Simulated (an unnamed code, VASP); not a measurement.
# AlN in two plane-wave programs

One calculation is typed for both programs; each brings its own data sets. How far apart do they land? The cell is taken from a series of runs on this material, whose earlier steps may have relaxed, scaled, displaced or heated it; both programs get it as it stands.

Program: the unnamed code. Level of theory: plane waves, with VASP 6.6.1 beside it; LDA. Results are calculated unless marked as measured.

## 1. The structure

Symmetry: Fm-3m, No. 225, cubic system. Conventional cell: a = 4.010 Å, b = 4.010 Å, c = 4.010 Å, α = 90.00°, β = 90.00°, γ = 90.00°. Nearest to Al lie 6 N at 2.01 Å. Nearest to N lie 6 Al at 2.01 Å. Farther neighbours and most contacts between anions are not listed.

Structure file:

```
Al N
1.0
     0.00000    2.00510    2.00510
     2.00510    0.00000    2.00510
     2.00510    2.00510    0.00000
Al N
1 1
Cartesian
  2.0051 2.0051 2.0051
  0.0000 0.0000 0.0000
```

## 2. The unnamed code: zone-centre phonons, LDA

The unnamed code runs on its PAW soft_1 files.

Second derivatives magnify differences that forces hide, and they need a tight electronic threshold.

input.yaml

```yaml
crystal:
  lattice:
    - [0.0, 2.0050964203, 2.0050964203]
    - [2.0050964203, 0.0, 2.0050964203]
    - [2.0050964203, 2.0050964203, 0.0]
  atoms:
    - { symbol: Al, position: [0.5, 0.5, 0.5] }
    - { symbol: "N", position: [0.0, 0.0, 0.0] }
kpoints:
  mp_grid: { grid: [12, 12, 12] }
hamiltonian:
  xc: lda
  pseudopotentials: { kind: paw, paw: { folder: soft_1 }, xc_functional: pbe }
scf:
  occupations: { method: fixed }
output:
  eigenvalues: true
phonons:
  method: dfpt
  dielectric: true
  rigid_motions: translations
```

Run with:

```
dft run input.yaml --threads 4 --pin off --max-ram 10240MiB --backend cpu --events-out ev --progress --plain --runs-dir out
```

Numbers of over 12 decimals in the logs are rounded to 6 here.

The program printed:

```text
Engine: dft, aarch64-unknown-linux-gnu
Pseudopotentials: kind: paw
Pseudopotential: Al, paw, valence charge 3, recommended cutoff 420 eV (normal), soft_1/Al.paw
Pseudopotential: N, paw, valence charge 5, recommended cutoff 420 eV (normal), soft_1/N.paw
Functional definition: SPW92
  exchange = slater_x
  correlation = pw_c
Crystal: 2 atoms, lattice volume = 16.123 Å³
Basis set: ecut = 420 eV, 331 PW (Γ), exchange–correlation on 40×40×40 points (8 copies of the dense FFT grid, shifted against one another)
Bands: 8, of which v1, the nominal top of the filled ones, is band 4 counted from 1 (3 counted from 0)
Symmetry: 48 space group operations
k-points: 163 of 1728 (irreducible under 8 space group operations, time reversal used)
Non-local potential: Al, projectors of the file, l = 0: 2, l = 1: 2, l = 2: 1
Non-local potential: N, projectors of the file, l = 0: 2, l = 1: 2, l = 2: 1
PAW form: soft (Blöchl's): semilocal exchange-correlation on the pseudo side does not see the compensation charge
PAW frozen core: Al, regenerated for the run's functional, and the local potential with it (the file was generated under x = pbe(κ = 0.804, μ = 0.219515), c = pbe(β = 0.066725))
PAW frozen core: N, regenerated for the run's functional, and the local potential with it (the file was generated under x = pbe(κ = 0.804, μ = 0.219515), c = pbe(β = 0.066725))
PAW one-centre angular grid: Al, 110 points (default); XC on 64 Gauss nodes
PAW one-centre angular grid: N, 110 points (default); XC on 64 Gauss nodes
Initial density: superposition of atomic densities (chi_scale 0.1, normalization cell, long waves kept (reshape's long-wave potential 0.00 eV rms))
Initial wavefunctions: pseudopotential atomic-orbital guess
Functional: x = slater, c = lda
SCF iter   1: F=—  HF=-890.756156 eV  |F-HF|=—  |Δ(HF+E_count)|=         —  Δρ=1.31e-1  dr2=3.08e0  ethr=3.10e-3  ⟨swp⟩=4.0  Hψ=8194  notcnv=0  defer=243
preconditioner: auto → none  [insulator: Δε(μ)=6.715 eV  Ē_g=17.790 eV  n_scr=0 (ndim 8)  ℏωp=26.2 eV  f_vac=0.000  ε∞_Penn≈3.2]
SCF iter   2: F=—  HF=-889.785707 eV  |F-HF|=—  |Δ(HF+E_count)|=   9.70e-1  Δρ=6.31e-2  dr2=3.38e-1  ethr=3.10e-3  ⟨swp⟩=2.7  Hψ=4041  notcnv=0  defer=93
SCF iter   3: F=—  HF=-889.677851 eV  |F-HF|=—  |Δ(HF+E_count)|=   1.08e-1  Δρ=2.00e-2  dr2=3.12e-2  ethr=3.10e-3  ⟨swp⟩=2.4  Hψ=2349  notcnv=0  defer=293
SCF iter   4: F=—  HF=-889.663327 eV  |F-HF|=—  |Δ(HF+E_count)|=   1.45e-2  Δρ=6.38e-4  dr2=2.27e-5  ethr=3.90e-4  ⟨swp⟩=2.0  Hψ=1661  notcnv=0  defer=313
SCF iter   5: F=—  HF=-889.663327 eV  |F-HF|=—  |Δ(HF+E_count)|=   4.20e-7  Δρ=1.17e-4  dr2=9.66e-7  ethr=2.83e-7  ⟨swp⟩=2.0  Hψ=1942  notcnv=0  defer=108
SCF iter   6: F=—  HF=-889.663327 eV  |F-HF|=—  |Δ(HF+E_count)|=   2.37e-7  Δρ=4.49e-6  dr2=1.48e-9  ethr=1.21e-8  ⟨swp⟩=2.0  Hψ=1692  notcnv=0  defer=2
SCF iter   7: F=-889.663327 eV  HF=-889.663327 eV  |F-HF|=4.09e-12  |Δ(HF+E_count)|=  3.31e-10  Δρ=2.68e-7  dr2=7.75e-12  ethr=1.25e-12  ⟨swp⟩=6.4  Hψ=7075  notcnv=0
SCF 1 converged in 7 iterations: F = -889.663327 eV  dr2 = 7.75e-12
  greatest PAW one-centre occupation: 0.780 electrons in one spin orbital (limit 2), on the N atom at site 1 (counted from 0), in its partial waves of l = 0
NSCF: frozen V_eff on 1 k-points
DFPT response loops at Γ: preconditioner auto → none (the input reference at scf.mixing.eps_inf says where Resta's filter doesn't serve); β = 0.50; Broyden in place of MSR1
SCF converged after 7 iterations
Free energy (F): -889.663327 eV
Harris-Foulkes:  -889.663327 eV  (|F-HF|=4.09e-12)
Internal energy: -889.663327 eV  (E = F + TS)
E sigma→0 (E₀):  -889.663327 eV
Fermi energy:    11.282477 eV
--- Per-component energies (eV) ---
  E_band       = 38.924141
  E_kinetic    = 160.917582
  E_local      = -153.869008  (includes V_loc(G=0)·N_el)
  E_nonlocal   = 45.473757
  E_hartree    = 60.396664
  E_xc         = -99.780173
  E_vxc        = -109.064590  (∫ρ·V_xc dr)
  E_paw        = -564.370658  (= ΣΔE_a)
  E_vpaw       = -25.327747  (= ΣTr[D̂ρ^β])
  E_aug_tail   = 0.000784  (compensation charges beyond the density's cutoff)
  E_ewald      = -338.568035
  E_core_change = 0.135761  (= ΣΔE_core)
  E_smearing   = -0.000000  (= −TS)
  E_closure    = 0.000000  (closes the sum)
  Σ components = -889.663327   (vs F -889.663327, Δ=0.00e0)
--- Band table (eV; the first three rows and the last of 163) ---
  k-point 0: bands = ["-6.3358", "11.2825", "11.2825", "11.2825", "17.3951", "23.3280", "23.3280", "23.3280"]
  k-point 1: bands = ["-6.1884", "10.5587", "11.1916", "11.1916", "17.8326", "22.6600", "23.5555", "23.5555"]
  k-point 2: bands = ["-5.7548", "8.8901", "10.9564", "10.9564", "18.4505", "22.0240", "23.9145", "23.9145"]
  k-point 162: bands = ["-1.6935", "5.4294", "5.4294", "7.2764", "19.4810", "22.0215", "22.0215", "23.6853"]
--- Phonons (Γ-DFPT): 2 representative perturbations + reference, on 163 of 1728 k-points (Σ response iterations 7) ---
  k mesh reduced under 8 symmetry operations, with k and −k counted as one. Each operation leaves every solved perturbation unchanged. A smaller set is not considered because the run solves the response to a homogeneous field
  ASR residual: 2.018e-4 → 0.000e0 eV/Å²; symmetrization residual: 5.286e-7 eV/Å²
  ASR residual per site (eV/Å²): 9.97e-6 2.02e-4
  Γ frequencies (cm⁻¹): 0.00 0.00 0.00 478.11 478.11 478.11
  ε∞ (high-frequency dielectric tensor):
        5.036662    -0.000000     0.000000
        0.000000     5.036662    -0.000000
        0.000000     0.000000     5.036662
  ε⁰ (static dielectric tensor: ions relaxed, cell fixed):
       17.670710    -0.000000    -0.000000
        0.000000    17.670710    -0.000000
       -0.000000    -0.000000    17.670710
  ε⁰ − ε∞ (ionic part):
       12.634048     0.000000    -0.000000
        0.000000    12.634048    -0.000000
       -0.000000    -0.000000    12.634048
  softest optical mode at Γ: 478.11 cm⁻¹; the repairs (sum rule, projections) moved no ω² at Γ by more than (1.99 cm⁻¹)²
  Born effective charges Z* (e; rows j = field, columns β = displacement):
    site 0:
         2.95382    0.00000   -0.00000
        -0.00000    2.95382   -0.00000
        -0.00000   -0.00000    2.95382
    site 1:
        -2.95382   -0.00000    0.00000
         0.00000   -2.95382    0.00000
         0.00000    0.00000   -2.95382
  Z* charge neutrality: 2.652e-6 e pre-enforcement
  k-mesh period / interband length: 34.0 Å / 1.64 Å = 20.78 at k = (0.0000, -0.5000, -0.5000), direct gap 7.582 eV — 14 or more, which is no proof of convergence
  optical modes at Γ without the LO–TO term, one row a degenerate level:
      ω (cm⁻¹)  modes    IR ((D/Å)²/amu)
        478.11      3            65.4942
  optical modes at Γ + LO–TO along q̂ = [1.0000, 0.0000, 0.0000]:
      ω (cm⁻¹)  modes    IR ((D/Å)²/amu)
        478.11      2            43.6628
        895.54      1            21.8314
  optical modes at Γ + LO–TO along q̂ = [0.0000, 1.0000, 0.0000]:
      ω (cm⁻¹)  modes    IR ((D/Å)²/amu)
        478.11      2            43.6628
        895.54      1            21.8314
  optical modes at Γ + LO–TO along q̂ = [0.0000, 0.0000, 1.0000]:
      ω (cm⁻¹)  modes    IR ((D/Å)²/amu)
        478.11      2            43.6628
        895.54      1            21.8314
```

It took 3.1 s on 4 threads of Arm Neoverse V1, shared host; peak memory 0.33 GiB.

In the SCF lines HF is the Harris–Foulkes energy and dr2 the Hartree energy of the density residual, in eV; the loop may stop once dr2 is under the threshold and the program's other checks hold. Hψ counts applications of the Hamiltonian.

(Continued in part 2 of 2.)

[Lines on the potential files, build, host, timing and source positions are cut from VASP's logs without a mark.]

[Logs are printed without paths, hosts, clocks, repeated set-up lines and the standing remarks that a program may print on its own settings, such as how far it seeks lower states.]

[Hosts, paths, dates, database ids (printed as entryN), source tags and the programs' standing remarks are cut or masked in the printed files.]

[VASP runs that did not converge can be left out without a line of their own.]
